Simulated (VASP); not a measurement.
# ZnAg (Pm-3m) in VASP: notebook

Runs on ZnAg. Level: PBEsol. Tasks: single point.

Everything below comes from runs of VASP 6.6.1. Logs are shortened: lines on timing, memory, paths and dates and some standing lists are left out, and cuts for length are marked.

### 1 The cell of the first run

Symmetry: Pm-3m, No. 221, cubic system. Conventional cell: a = 3.118 Å, b = 3.118 Å, c = 3.118 Å, α = 90.00°, β = 90.00°, γ = 90.00°. Zn (site symmetry m-3m) has 8 Ag at 2.70 Å and 6 Zn at 3.12 Å within 3.6 Å. Within 3.6 Å of Ag (site symmetry m-3m) lie 8 Zn at 2.70 Å and 6 Ag at 3.12 Å.

### 2 Single point, PBEsol

The input, INCAR:

```
SYSTEM = ZnAg
PREC = Accurate
ENCUT = 520
EDIFF = 1E-7
ISMEAR = -1
SIGMA = 0.08
LREAL = .False.
LASPH = .True.
NELM = 100
ALGO = Normal
ISIF = 2
LWAVE = .False.
LCHARG = .True.
GGA = PS
LELF = .True.
LVHAR = .True.
NBANDS = 18
```

The input, KPOINTS:

```
regular mesh
0
Gamma
  12 12 12
  0 0 0
```

The input, POSCAR:

```
ZnAg
1.0
    3.1183897842      0.0000000000      0.0000000000
    0.0000000000      3.1183897842      0.0000000000
    0.0000000000      0.0000000000      3.1183897842
Zn Ag
1 1
Direct
    0.5000000000      0.5000000000      0.5000000000
    0.0000000000      0.0000000000      0.0000000000
```

Potentials or basis: VASP PAW PBE potentials, release 64 (Zn, Ag).

On the command line:

```bash
> cat potpaw_PBE.64/Zn/POTCAR potpaw_PBE.64/Ag/POTCAR > POTCAR
> mpirun -np 1 vasp_std > vasp.out
```

OUTCAR:

```text
SYSTEM = ZnAg
   PREC = Accurate
   ENCUT = 520
   EDIFF = 1E-7
   ISMEAR = -1
   LREAL = .False.
   LASPH = .True.
   NELM = 100
   ISIF = 2
   GGA = PS

 ion  position               nearest neighbor table
   1  0.500  0.500  0.500-   2 2.70   2 2.70   2 2.70   2 2.70   2 2.70   2 2.70   2 2.70   2 2.70

   2  0.000  0.000  0.000-   1 2.70   1 2.70   1 2.70   1 2.70   1 2.70   1 2.70   1 2.70   1 2.70

  LATTYP: Found a simple cubic cell.
 ALAT       =     3.1183897842

  Lattice vectors:

 A1 = (   3.1183897842,   0.0000000000,   0.0000000000)
 A2 = (   0.0000000000,   3.1183897842,   0.0000000000)
 A3 = (   0.0000000000,   0.0000000000,   3.1183897842)

Analysis of symmetry for initial positions (statically):
=====================================================================
 Subroutine PRICEL returns:
 Original cell was already a primitive cell.

 Routine SETGRP: Setting up the symmetry group for a
 simple cubic supercell.

 Subroutine GETGRP returns: Found 48 space group operations
 (whereof 48 operations were pure point group operations)
 out of a pool of 48 trial point group operations.

The static configuration has the point symmetry O_h .

Analysis of symmetry for dynamics (positions and initial velocities):
=====================================================================
 Subroutine PRICEL returns:
 Original cell was already a primitive cell.

 Routine SETGRP: Setting up the symmetry group for a
 simple cubic supercell.

 Subroutine GETGRP returns: Found 48 space group operations
 (whereof 48 operations were pure point group operations)
 out of a pool of 48 trial point group operations.

The dynamic configuration has the point symmetry O_h .

 Subroutine INISYM returns: Found 48 space group operations
 (whereof 48 operations are pure point group operations),
 and found     1 'primitive' translations

----------------------------------------------------------------------------------------

                                     Primitive cell

  volume of cell :      30.3243

  direct lattice vectors                    reciprocal lattice vectors
     3.118389784  0.000000000  0.000000000     0.320678321  0.000000000  0.000000000
     0.000000000  3.118389784  0.000000000     0.000000000  0.320678321  0.000000000
     0.000000000  0.000000000  3.118389784     0.000000000  0.000000000  0.320678321

  length of vectors
     3.118389784  3.118389784  3.118389784     0.320678321  0.320678321  0.320678321

  position of ions in fractional coordinates (direct lattice)
     0.500000000  0.500000000  0.500000000
     0.000000000  0.000000000  0.000000000

  ion indices of the primitive-cell ions
   primitive index   ion index
                 1           1
                 2           2

----------------------------------------------------------------------------------------

 KPOINTS: regular mesh

Automatic generation of k-mesh.
 Grid dimensions read from file:
 generate k-points for:   12   12   12

 Generating k-lattice:

  Cartesian coordinates                     Fractional coordinates (reciprocal lattice)
     0.026723193  0.000000000  0.000000000     0.083333333  0.000000000  0.000000000
     0.000000000  0.026723193  0.000000000     0.000000000  0.083333333  0.000000000
     0.000000000  0.000000000  0.026723193     0.000000000  0.000000000  0.083333333

  Length of vectors
     0.026723193  0.026723193  0.026723193

  Shift w.r.t. Gamma in fractional coordinates (k-lattice)
     0.000000000  0.000000000  0.000000000

 Subroutine IBZKPT returns following result:
 ===========================================

 Found     84 irreducible k-points:

 Following reciprocal coordinates:
            Coordinates               Weight
  0.000000  0.000000  0.000000      1.000000
  0.083333  0.000000  0.000000      6.000000
  0.166667  0.000000  0.000000      6.000000
  0.250000  0.000000  0.000000      6.000000
  0.333333  0.000000  0.000000      6.000000
  0.416667  0.000000  0.000000      6.000000
[... 16 lines left out ...]
  0.333333  0.333333  0.000000     12.000000
  0.416667  0.333333  0.000000     24.000000
 [... further k-points ...]
   k-points           NKPTS =     84   k-points in BZ     NKDIM =     84   number of bands    NBANDS=     18
   number of dos      NEDOS =    301   number of ions     NIONS =      2
   total plane-waves  NPLWV =  13824
   dimension x,y,z NGX =    24 NGY =   24 NGZ =   24
   dimension x,y,z NGXF=    48 NGYF=   48 NGZF=   48
   ions per type =               1   1
   NGX,Y,Z   is equivalent  to a cutoff of  12.79, 12.79, 12.79 a.u.
   NGXF,Y,Z  is equivalent  to a cutoff of  25.59, 25.59, 25.59 a.u.
 SYSTEM =  ZnAg
   PREC   = accura    normal or accurate (medium, high low for compatibility)
   ISTART =      0    job   : 0-new  1-cont  2-samecut
   ICHARG =      2    charge: 1-file 2-atom 10-const
   ISPIN  =      1    spin polarized calculation?
   LNONCOLLINEAR =      F non collinear calculations
   LSORBIT =      F    spin-orbit coupling
   LASPH  =      T    aspherical Exc in radial PAW
   ENCUT  =  520.0 eV  38.22 Ry    6.18 a.u.   5.80  5.80  5.80*2*pi/ulx,y,z
   NELM   =    100;   NELMIN=  2; NELMDL= -5     # of ELM steps
   EDIFF  = 0.1E-06   stopping-criterion for ELM
   LREAL  =      F    real-space projection
   EDIFFG = 0.1E-05   stopping-criterion for IOM
   NSW    =      0    number of steps for IOM
   IBRION =     -1    ionic relax: 0-MD 1-quasi-New 2-CG
   NFREE  =      0    steps in history (QN), initial steepest desc. (CG)
   ISIF   =      2    stress and relaxation
   ISYM   =      2    0-nonsym 1-usesym 2-fastsym
   POTIM  = 0.5000    time-step for ionic-motion
   TEBEG  =    0.0;   TEEND  =   0.0 temperature during run
   PSTRESS=    0.0 pullay stress
   NELECT =      23.0000    total number of electrons
   NUPDOWN=      -1.0000    fix difference up-down
   EMIN   =  10.00;   EMAX   =-10.00  energy-range for DOS
   EFERMI =   0.00;   METHOD = LEGACY
   ISMEAR =    -1;   SIGMA  =   0.08  broadening in eV -4-tet -1-fermi 0-gaus
   EFERMI_NEDOS =   21; number of points for ismear=-14 and -15
   IALGO  =     38    algorithm
   IMIX   =      4    mixing-type and parameters
     AMIX     =   0.40;   BMIX     =  1.00
     AMIX_MAG =   1.60;   BMIX_MAG =  1.00
  volume/ion in A,a.u.               =      15.16       102.32
  Fermi-wavevector in a.u.,A,eV,Ry     =   1.492979  2.821321 30.327201  2.228986
  Thomas-Fermi vector in A             =   2.605438
   LORBIT       =      0    0 simple, 1 ext, 2 COOP (PROOUT), +10 PAW based schemes
   GGA     = PS    functional components
   LHFCALC =     F    Hartree Fock is set to
   AEXX    =    0.0000 exact exchange contribution
   IVDW    =     0    specifies the selected vdW correction
   LEPSILON=     F    determine dielectric tensor
   LRPA    =     F    only Hartree local field effects (RPA)
 non-spin polarized calculation
  energy-cutoff  :      520.00
  volume of cell :       30.32
 maximum number of plane-waves:       840
 NGX is ok and might be reduce to    24
   NGX = 11   NGY = 11   NGZ = 11

 number of electron      22.9999974 magnetization

 Free energy of the ion-electron system (eV)
  ---------------------------------------------------
  ext. energy  EPLUGINS =         0.00000000
  ---------------------------------------------------
  free energy    TOTEN  =        -5.02331736 eV

  energy without entropy =       -5.01289653  energy(sigma->0) =       -5.01810695

 E-fermi :   6.5506     XC(G=0): -12.4468

 val. band max:        6.5435078702   @ k =   0.5000   0.3333   0.3333
 cond. band min:       6.6088369755   @ k =   0.3333   0.3333   0.0000
 fundamental gap:      0.0653291053
 Fermi energy:         6.5506037894

 k-point     1 :       0.0000    0.0000    0.0000
  band No.  band energies     occupation
      1      -3.1886      2.00000
      2      -1.4515      2.00000
      3      -1.4515      2.00000
      4      -0.7837      2.00000
      5      -0.7837      2.00000
      6      -0.7837      2.00000
[... 10 lines left out ...]
     17      17.9013      0.00000
     18      26.0174      0.00000

 k-point     2 :       0.0833    0.0000    0.0000
  band No.  band energies     occupation
      1      -3.0707      2.00000
      2      -1.4270      2.00000
      3      -1.4174      2.00000
      4      -0.7856      2.00000
      5      -0.7856      2.00000
      6      -0.7737      2.00000
[... 10 lines left out ...]
     17      18.8264      0.00000
     18      25.5088      0.00000

 k-point     3 :       0.1667    0.0000    0.0000
  band No.  band energies     occupation
      1      -2.7245      2.00000
      2      -1.3575      2.00000
      3      -1.3228      2.00000
      4      -0.7900      2.00000
      5      -0.7900      2.00000
      6      -0.7458      2.00000
[... 10 lines left out ...]
     17      21.1353      0.00000
     18      24.5206      0.00000

 k-point     4 :       0.2500    0.0000    0.0000
  band No.  band energies     occupation
      1      -2.1793      2.00000
      2      -1.2562      2.00000
      3      -1.1835      2.00000
      4      -0.7945      2.00000
      5      -0.7945      2.00000
      6      -0.7068      2.00000
[... 10 lines left out ...]
     17      23.1735      0.00000
     18      23.1736      0.00000

 k-point     5 :       0.3333    0.0000    0.0000
  band No.  band energies     occupation
      1      -1.5396      2.00000
      2      -1.1454      2.00000
      3      -0.9762      2.00000
      4      -0.7968      2.00000
      5      -0.7968      2.00000
      6      -0.6667      2.00000
[... 10 lines left out ...]
     17      21.3232      0.00000
     18      21.3232      0.00000

 k-point     6 :       0.4167    0.0000    0.0000
  band No.  band energies     occupation
      1      -1.1757      2.00000
      2      -1.0565      2.00000
      3      -0.7969      2.00000
      4      -0.7969      2.00000
      5      -0.6365      2.00000
      6      -0.4898      2.00000
[... 10 lines left out ...]
     17      19.5453      0.00000
     18      19.5453      0.00000

 k-point     7 :       0.5000    0.0000    0.0000
  band No.  band energies     occupation
      1      -1.1052      2.00000
      2      -1.0219      2.00000
      3      -0.7966      2.00000
      4      -0.7966      2.00000
      5      -0.6253      2.00000
      6      -0.1234      2.00000
[... 10 lines left out ...]
     17      18.2284      0.00000
     18      18.7018      0.00000

 k-point     8 :       0.0833    0.0833    0.0000
  band No.  band energies     occupation
      1      -2.9547      2.00000
      2      -1.3997      2.00000
      3      -1.3879      2.00000
      4      -0.8035      2.00000
      5      -0.7874      2.00000
      6      -0.7509      2.00000
[... 10 lines left out ...]
     17      18.8556      0.00000
     18      24.6137      0.00000
[... 229 lines left out ...]
     17      22.5649      0.00000
     18      22.9815      0.00000

 k-point    20 :       0.3333    0.2500    0.0000
  band No.  band energies     occupation
      1      -1.4173      2.00000
      2      -1.1880      2.00000
      3      -0.9679      2.00000
      4      -0.8360      2.00000
      5      -0.7877      2.00000
      6      -0.1803      2.00000
[... 10 lines left out ...]
     17      21.7378      0.00000
     18      21.7423      0.00000

 k-point    21 :       0.4167    0.2500    0.0000
  band No.  band energies     occupation
      1      -1.3322      2.00000
      2      -1.2170      2.00000
      3      -0.9686      2.00000
      4      -0.8560      2.00000
      5      -0.7625      2.00000
      6       0.2047      2.00000
[... 10 lines left out ...]
     17      20.4265      0.00000
     18      21.0679      0.00000

 k-point    22 :       0.5000    0.2500    0.0000
  band No.  band energies     occupation
      1      -1.2877      2.00000
      2      -1.2496      2.00000
      3      -0.9542      2.00000
      4      -0.8962      2.00000
      5      -0.7383      2.00000
      6       0.3642      2.00000
[... 10 lines left out ...]
     17      19.7140      0.00000
     18      20.8008      0.00000

 k-point    23 :       0.3333    0.3333    0.0000
  band No.  band energies     occupation
      1      -1.4277      2.00000
      2      -1.2623      2.00000
      3      -1.0213      2.00000
      4      -0.8770      2.00000
      5      -0.6997      2.00000
      6       0.0841      2.00000
[... 10 lines left out ...]
     17      21.1704      0.00000
     18      21.5808      0.00000

 k-point    24 :       0.4167    0.3333    0.0000
  band No.  band energies     occupation
      1      -1.4278      2.00000
      2      -1.3366      2.00000
      3      -1.0415      2.00000
      4      -0.9597      2.00000
      5      -0.6137      2.00000
      6       0.2237      2.00000
[... 10 lines left out ...]
     17      20.6485      0.00000
     18      21.0650      0.00000

 [... further k-points ...]

------------------------ aborting loop because EDIFF is reached ----------------------------------------

  FORCE on cell =-STRESS in cart. coord.  units (eV):
  Direction    XX          YY          ZZ          XY          YZ          ZX
  --------------------------------------------------------------------------------------
  -------------------------------------------------------------------------------------
  Total        0.0335445      0.0335445      0.0335445     -0.0000000      0.0000000     -0.0000000
  in kB        1.7723124      1.7723124      1.7723124     -0.0000000      0.0000000     -0.0000000
  external PRESSURE =       1.7723124 kB  Pullay stress =       0.0000000 kB

 VOLUME and BASIS-vectors are now :
 -----------------------------------------------------------------------------
  energy-cutoff  :      520.00
  volume of cell :       30.32
      direct lattice vectors                 reciprocal lattice vectors
     3.118389784  0.000000000  0.000000000     0.320678321  0.000000000  0.000000000
     0.000000000  3.118389784  0.000000000     0.000000000  0.320678321  0.000000000
     0.000000000  0.000000000  3.118389784     0.000000000  0.000000000  0.320678321

 POSITION                                       TOTAL-FORCE (eV/Angst)
 -----------------------------------------------------------------------------------
      1.55919      1.55919      1.55919         0.000000      0.000000      0.000000
      0.00000      0.00000      0.00000         0.000000      0.000000      0.000000
 -----------------------------------------------------------------------------------
    total drift:                                0.000000      0.000000     -0.000000

  FREE ENERGIE OF THE ION-ELECTRON SYSTEM (eV)
  ---------------------------------------------------
  free  energy   TOTEN  =        -5.0233173595 eV

  energy  without entropy=       -5.0128965333  energy(sigma->0) =       -5.01810695
```

Run time: 36 s. Hardware: 1 thread of Intel Xeon 8259CL, shared host; peak memory 0.17 GiB.

What came out:

```yaml
Free_energy: -5.0233 eV
Pressure: 0.2 GPa
Band_gap_on_the_k_mesh: zero (an odd number of electrons rules out a gap without spin polarisation)
```

Caveat: the PAW data sets were made with another functional, which shifts forces and pressure a little.

### 3 Single point, PBEsol, non-collinear spin, zero start, spin-orbit coupling

The input, INCAR:

```
SYSTEM = ZnAg
  PREC = Accurate
  ENCUT = 520
  EDIFF = 1E-7
  ISMEAR = -1
  SIGMA = 0.08
  LREAL = .FALSE.
  LASPH = .TRUE.
  NELM = 150
  ALGO = Normal
  ISIF = 2
  LWAVE = .FALSE.
  LCHARG = .FALSE.
  LNONCOLLINEAR = .TRUE.
  MAGMOM = 0 0 0 0 0 0
  LORBIT = 11
  LSORBIT = .TRUE.
  GGA_COMPAT = .FALSE.
  LORBMOM = .TRUE.
  LMAXMIX = 4
  GGA = PS
  NBANDS = 35
```

The input, KPOINTS:

```
Automatic mesh
0
G
  12 12 12
  0 0 0
```

POSCAR is that of step 2.

Potentials or basis: VASP PAW PBE potentials, release 64 (Zn, Ag).

On the command line:

```bash
> cat potpaw_PBE.64/Zn/POTCAR potpaw_PBE.64/Ag/POTCAR > POTCAR
> mpirun -np 1 vasp_ncl > vasp.out
```

It took 2.5 min on 1 thread of Intel Xeon 8259CL, shared host; peak memory 0.29 GiB.

It converged, with:

```
Free energy                                           : -5.0564 eV
Pressure                                              : 0.1 GPa
Net moment                                            : 0.00 μB per cell
Valence electrons inside the program's atomic spheres : Zn 10.77; Ag 9.96
```

Moments on the atoms (μB; x, y, z):
```
Zn  0.00 0.00 0.00
Ag  0.00 0.00 0.00
```

Caveat: the PAW data sets were made with another functional, which shifts forces and pressure a little.
